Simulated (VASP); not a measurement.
# B2O: phonons from a supercell, part 3 of 3

Aim: the phonon dispersion and thermal properties of B2O. The start is a cell from a database of measured crystal structures.

VASP 6.6.1; PBEsol; plane waves and PAW (O, B).

So far. Step 2 (Relax the host): An edge changed by 23 % against the database cell. In a metal the coarse mesh may share the blame. Step 3 (Tight relaxation): The run ended after 18 ionic steps, 0.092 eV below its first step, once forces and stress met EDIFFG = -0.002.

## Step 4: Force constants in the supercell (continued)

OUTCAR, selected parts (step 4):

```text
  LATTYP: Found a hexagonal cell.
 ALAT       =     7.5394386021
 C/A-ratio  =     1.2532285920

The static configuration has the point symmetry D_3d.

 Found     17 irreducible k-points:

   k-points           NKPTS =     17   k-points in BZ     NKDIM =     17   number of bands    NBANDS=    148

   dimension x,y,z NGX =    54 NGY =   54 NGZ =   70
   dimension x,y,z NGXF=   108 NGYF=  108 NGZF=  140

   ENCUT  =  480.0 eV  35.28 Ry    5.94 a.u.  13.47 13.47 16.88*2*pi/ulx,y,z

   NELECT =     216.0000    total number of electrons

 E-fermi :   5.2277

 k-point     1 :       0.0000    0.0000    0.0000
  band No.  band energies     occupation
    ...
    103       3.6385      2.00000
    104       3.6385      2.00000
    105       3.6388      2.00000
    106       3.6388      2.00000
    107       3.6394      2.00000
    108       6.0382     -0.00000
    109       6.0382     -0.00000
    110       6.0382     -0.00000
    111       6.0383     -0.00000
    112       6.0383     -0.00000
    ...

 k-point     2 :       0.2000   -0.0000    0.0000
  band No.  band energies     occupation
    ...
    103       3.7248      2.00000
    104       3.9756      2.00000
    105       3.9758      2.00000
    106       4.1961      2.00000
    107       4.4288      2.00000
    108       5.4181     -0.03876
    109       5.4181     -0.03881
    110       5.6051     -0.02265
    111       5.9193     -0.00001
    112       5.9193     -0.00001
    ...

  energy-cutoff  :      480.00
  volume of cell :      465.13
      direct lattice vectors                 reciprocal lattice vectors
     7.539438602  0.000000000  0.000000000     0.132635870  0.076577355  0.000000000
    -3.769719301  6.529345360  0.000000000     0.000000000  0.153154711  0.000000000
     0.000000000  0.000000000  9.448640024     0.000000000  0.000000000  0.105835337

 POSITION                                       TOTAL-FORCE (eV/Angst)
 -----------------------------------------------------------------------------------
      0.00000      1.45097      6.15455        -0.000000     -0.050174     -0.097799
     -1.25657      3.62741      6.15455        -0.001128     -0.000651     -0.009988
     -2.51315      5.80386      6.15455        -0.043452      0.025087     -0.097799
      2.51315      1.45097      6.15455         0.002060      0.001189     -0.006592
      1.25657      3.62741      6.15455         0.001128     -0.000651     -0.009988
     -0.00000      5.80386      6.15455         0.000000      0.001303     -0.009988
      5.02629      1.45097      6.15455        -0.002060      0.001189     -0.006592
      3.76972      3.62741      6.15455        -0.000000     -0.002379     -0.006592
      2.51315      5.80386      6.15455         0.043452      0.025087     -0.097799
      1.25657      0.72548      3.29409        -0.004881     -0.002818      0.006003
      0.00000      2.90193      3.29409        -0.000000     -0.002074      0.005702
     -1.25657      5.07838      3.29409        -0.001796      0.001037      0.005702
      3.76972      0.72548      3.29409        -0.000000     -0.000530      0.004676
      2.51315      2.90193      3.29409        -0.000459      0.000265      0.004676
      1.25657      5.07838      3.29409         0.001796      0.001037      0.005702
      6.28287      0.72548      3.29409         0.004881     -0.002818      0.006003
      5.02629      2.90193      3.29409         0.000459      0.000265      0.004676
      3.76972      5.07838      3.29409         0.000000      0.005636      0.006003
      0.00000      1.45097      9.10942        -0.000000     -0.000907     -0.001418
     -1.25657      3.62741      9.10942         0.000112      0.000065     -0.000878
     -2.51315      5.80386      9.10942        -0.000786      0.000454     -0.001418
      2.51315      1.45097      9.10942        -0.000182     -0.000105     -0.001086
      1.25657      3.62741      9.10942        -0.000112      0.000065     -0.000878
     -0.00000      5.80386      9.10942        -0.000000     -0.000130     -0.000878
      5.02629      1.45097      9.10942         0.000182     -0.000105     -0.001086
      3.76972      3.62741      9.10942         0.000000      0.000210     -0.001086
      2.51315      5.80386      9.10942         0.000786      0.000454     -0.001418
      1.25657      0.72548      0.33922        -0.000099     -0.000057      0.000717
      0.00000      2.90193      0.33922        -0.000000     -0.000258      0.000512
     -1.25657      5.07838      0.33922        -0.000223      0.000129      0.000512
      3.76972      0.72548      0.33922        -0.000000     -0.000037      0.000758
      2.51315      2.90193      0.33922        -0.000032      0.000019      0.000758
      1.25657      5.07838      0.33922         0.000223      0.000129      0.000512
      6.28287      0.72548      0.33922         0.000099     -0.000057      0.000717
      5.02629      2.90193      0.33922         0.000032      0.000019      0.000758
      3.76972      5.07838      0.33922         0.000000      0.000114      0.000717
      0.00000      0.00000      5.58468         0.000000     -0.000000      0.454023
     -1.25657      2.17645      5.59968         0.005803      0.002077      0.010517
[...]
-----------------------------------------------------------------------------------
[...]
0.000000  2.901931  3.294087    -0.000000   -0.000000    0.093752
     -1.256573  5.078380  3.294087     0.000000    0.000000    0.093752
      3.769719  0.725483  3.294087    -0.000000   -0.000000    0.093752
      2.513146  2.901931  3.294087    -0.000000   -0.000000    0.093752
      1.256573  5.078380  3.294087    -0.000000    0.000000    0.093752
      6.282866  0.725483  3.294087    -0.000000   -0.000000    0.093752
      5.026292  2.901931  3.294087     0.000000   -0.000000    0.093752
      3.769719  5.078380  3.294087     0.000000    0.000000    0.093752
      0.000000  1.450966  9.109418    -0.000000    0.000000    0.001093
     -1.256573  3.627414  9.109418    -0.000000   -0.000000    0.001093
     -2.513146  5.803863  9.109418     0.000000   -0.000000    0.001093
      2.513146  1.450966  9.109418    -0.000000   -0.000000    0.001093
      1.256573  3.627414  9.109418     0.000000   -0.000000    0.001093
     -0.000000  5.803863  9.109418    -0.000000    0.000000    0.001093
      5.026292  1.450966  9.109418     0.000000   -0.000000    0.001093
      3.769719  3.627414  9.109418    -0.000000    0.000000    0.001093
      2.513146  5.803863  9.109418    -0.000000   -0.000000    0.001093
      1.256573  0.725483  0.339222    -0.000000   -0.000000   -0.001093
      0.000000  2.901931  0.339222     0.000000    0.000000   -0.001093
     -1.256573  5.078380  0.339222     0.000000   -0.000000   -0.001093
      3.769719  0.725483  0.339222     0.000000    0.000000   -0.001093
      2.513146  2.901931  0.339222     0.000000   -0.000000   -0.001093
      1.256573  5.078380  0.339222    -0.000000    0.000000   -0.001093
      6.282866  0.725483  0.339222     0.000000    0.000000   -0.001093
      5.026292  2.901931  0.339222    -0.000000   -0.000000   -0.001093
      3.769719  5.078380  0.339222     0.000000    0.000000   -0.001093
      0.000000  0.000000  5.599676     0.000000   -0.000000    0.216252
     -1.256573  2.176448  5.599676     0.000000    0.000000    0.216252
[...]
3.769719  2.176448  3.848964     0.000000    0.000000   -0.216252
      2.513146  4.352897  3.848964     0.000000   -0.000000   -0.216252

   2 f  =   32.377588 THz   203.434383 2PiTHz 1080.000072 cm-1   133.902883 meV
             X         Y         Z           dx          dy          dz
      0.000000  1.450966  6.154553     0.085526    0.049380    0.053038
     -1.256573  3.627414  6.154553     0.085528    0.049379    0.053036
     -2.513146  5.803863  6.154553     0.085528    0.049379    0.053037
      2.513146  1.450966  6.154553    -0.058854   -0.033980   -0.062412
      1.256573  3.627414  6.154553    -0.058855   -0.033978   -0.062412
     -0.000000  5.803863  6.154553    -0.058853   -0.033980   -0.062413
      5.026292  1.450966  6.154553    -0.026672   -0.015400    0.009375
      3.769719  3.627414  6.154553    -0.026673   -0.015400    0.009376
      2.513146  5.803863  6.154553    -0.026674   -0.015399    0.009377
      1.256573  0.725483  3.294087     0.083774    0.048366    0.049562
      0.000000  2.901931  3.294087     0.083772    0.048367    0.049563
     -1.256573  5.078380  3.294087     0.083773    0.048366    0.049563
      3.769719  0.725483  3.294087    -0.019940   -0.011513    0.014661
      2.513146  2.901931  3.294087    -0.019940   -0.011513    0.014660
      1.256573  5.078380  3.294087    -0.019942   -0.011512    0.014662
      6.282866  0.725483  3.294087    -0.063834   -0.036853   -0.064224
      5.026292  2.901931  3.294087    -0.063832   -0.036854   -0.064224
      3.769719  5.078380  3.294087    -0.063832   -0.036855   -0.064225
      0.000000  1.450966  9.109418     0.000832    0.000480    0.000283
     -1.256573  3.627414  9.109418     0.000832    0.000480    0.000283
     -2.513146  5.803863  9.109418     0.000832    0.000480    0.000283
      2.513146  1.450966  9.109418    -0.000114   -0.000066    0.000578
      1.256573  3.627414  9.109418    -0.000114   -0.000066    0.000578
     -0.000000  5.803863  9.109418    -0.000114   -0.000066    0.000578
      5.026292  1.450966  9.109418    -0.000718   -0.000415   -0.000861
      3.769719  3.627414  9.109418    -0.000718   -0.000415   -0.000861
      2.513146  5.803863  9.109418    -0.000718   -0.000415   -0.000861
      1.256573  0.725483  0.339222     0.000857    0.000495    0.000348
      0.000000  2.901931  0.339222     0.000857    0.000495    0.000348
     -1.256573  5.078380  0.339222     0.000857    0.000495    0.000348
      3.769719  0.725483  0.339222    -0.000672   -0.000388   -0.000872
      2.513146  2.901931  0.339222    -0.000672   -0.000388   -0.000872
      1.256573  5.078380  0.339222    -0.000673   -0.000388   -0.000872
      6.282866  0.725483  0.339222    -0.000185   -0.000107    0.000524
      5.026292  2.901931  0.339222    -0.000185   -0.000107    0.000524
      3.769719  5.078380  0.339222    -0.000185   -0.000107    0.000524
      0.000000  0.000000  5.599676    -0.090186   -0.052070   -0.264080
     -1.256573  2.176448  5.599676    -0.090188   -0.052070   -0.264073
[...]
3.769719  2.176448  3.848964     0.042962    0.024805    0.000021
      2.513146  4.352897  3.848964     0.042962    0.024805    0.000023

   3 f  =   32.377588 THz   203.434383 2PiTHz 1080.000072 cm-1   133.902883 meV
             X         Y         Z           dx          dy          dz
    [... 9114 further lines ...]
      5.026292  0.000000  3.848964    -0.000000   -0.000000    0.000809
      3.769719  2.176448  3.848964     0.000000    0.000000   -0.000809
      2.513146  4.352897  3.848964    -0.000000    0.000000    0.000000

 ELASTIC MODULI CONTR FROM IONIC RELAXATION (kBar)
 Direction    XX          YY          ZZ          XY          YZ          ZX
 --------------------------------------------------------------------------------
 XX           0.0000      0.0000      0.0000      0.0000      0.0000      0.0000
 YY           0.0000      0.0000      0.0000      0.0000      0.0000      0.0000
 ZZ           0.0000      0.0000      0.0000      0.0000      0.0000      0.0000
 XY           0.0000      0.0000      0.0000      0.0000      0.0000      0.0000
 YZ           0.0000      0.0000      0.0000      0.0000      0.0000      0.0000
 ZX           0.0000      0.0000      0.0000      0.0000      0.0000      0.0000
 --------------------------------------------------------------------------------

[... 1 part as in an earlier step ...]

[... 7 further parts left out ...]
```

The last energy, forces, stress and levels in OUTCAR belong to the last displaced cell, not to the cell of POSCAR.

This step gave:

```yaml
electrons: 216
lowest_frequency: -976.4 cm⁻¹
highest_frequency: 1135 cm⁻¹
dynamically_stable: no
```

No long-range dipole term. Phonon branches along the path, in cm⁻¹:

```csv
point,branch 1,branch 2,branch 3,branch 4,branch 15,branch 16,branch 17,branch 18
Γ,0,0,0,37,910,953,953,1135
0.47 of the way,-392,-209,114,220,938,949,971,1094
M,-594,-473,-456,327,954,983,1009,1083
0.47 of the way,-817,-483,-459,355,936,982,997,1057
K,-976,-518,-518,432,893,893,1011,1035
0.47 of the way,-521,-406,-216,283,942,971,995,1074
Γ,0,0,0,37,910,953,953,1135
0.47 of the way,12,12,33,35,910,953,953,1135
A,20,20,31,31,910,953,953,1135
0.47 of the way,-393,-209,114,220,938,949,971,1094
L,-594,-473,-456,327,954,983,1009,1083
0.53 of the way,-851,-490,-469,364,924,974,1001,1052
H,-976,-518,-518,432,893,893,1011,1035
0.47 of the way,-521,-406,-216,283,942,971,995,1074
A,20,20,31,31,910,953,953,1135
jump to L,-594,-473,-456,327,954,983,1009,1083
0.47 of the way,-594,-473,-456,327,954,983,1009,1083
M,-594,-473,-456,327,954,983,1009,1083
jump to K,-976,-518,-518,432,893,893,1011,1035
0.53 of the way,-976,-518,-518,432,893,893,1011,1035
H,-976,-518,-518,432,893,893,1011,1035
```

The phonon density of states has structure finer than the step of the table below, so its rows give means over 100 cm⁻¹, whole bins alone (the curve runs from -1000 to 1160 cm⁻¹). Peaks (cm⁻¹: height): 446.5: 0.029, 744.0: 0.0513, 765.4: 0.0357, 777.4: 0.0351, 952.2: 0.0379, 980.2: 0.0466, 1078.9: 0.0294.

The phonon density of states by frequency; means over each step:

```csv
frequency (cm⁻¹),phonon density of states (states/cm⁻¹/cell)
-900,0.00104
-800,0.00115
-700,0.00138
-600,0.00195
-500,0.00730
-400,0.00676
-300,0.00355
-200,0.00227
-100,0.00155
0,7.8e-4
100,0.00287
200,0.00391
300,0.00893
400,0.0146
500,0.0123
600,0.0142
700,0.0316
800,0.0174
900,0.0145
1000,0.0231
1100,0.00859
```

## Step 5: Outcome

| Item | Value |
| --- | --- |
| highest frequency | 1135 cm⁻¹ |
| lowest frequency | -976 cm⁻¹ |

In words: The spectrum reaches 1135 cm⁻¹, and its lowest point lies at -976 cm⁻¹. Imaginary modes (printed as negative) make the structure unstable in the harmonic picture at these settings. Where their wave vectors fit the supercell they are computed directly; elsewhere they may come from the interpolation. Frequencies between the wave vectors that fit the supercell are interpolated.

What the underlying runs cost (VASP, PBEsol, B2O), all on 4 MPI ranks of AMD EPYC 7R43 (Zen 3), shared host:

| run | atoms | k-mesh | cutoff | wall time |
| --- | --- | --- | --- | --- |
| cell relaxation | 6 | 8×8×3 | 520 eV | 2.5 min |
| cell relaxation | 6 | 15×15×4 | 480 eV | 4.4 min |
| finite displacements | 54 | 5×5×4 | 480 eV | 2.2 h |

[Lines on the potential files, build, host, timing and source positions are cut from VASP's logs without a mark.]

[Logs are printed without paths, hosts, clocks, repeated set-up lines and the standing remarks that a program may print on its own settings, such as how far it seeks lower states.]

[Hosts, paths, dates, database ids (printed as entryN), source tags and the programs' standing remarks are cut or masked in the printed files.]

[Runs that stopped without an error message from VASP are left out.]
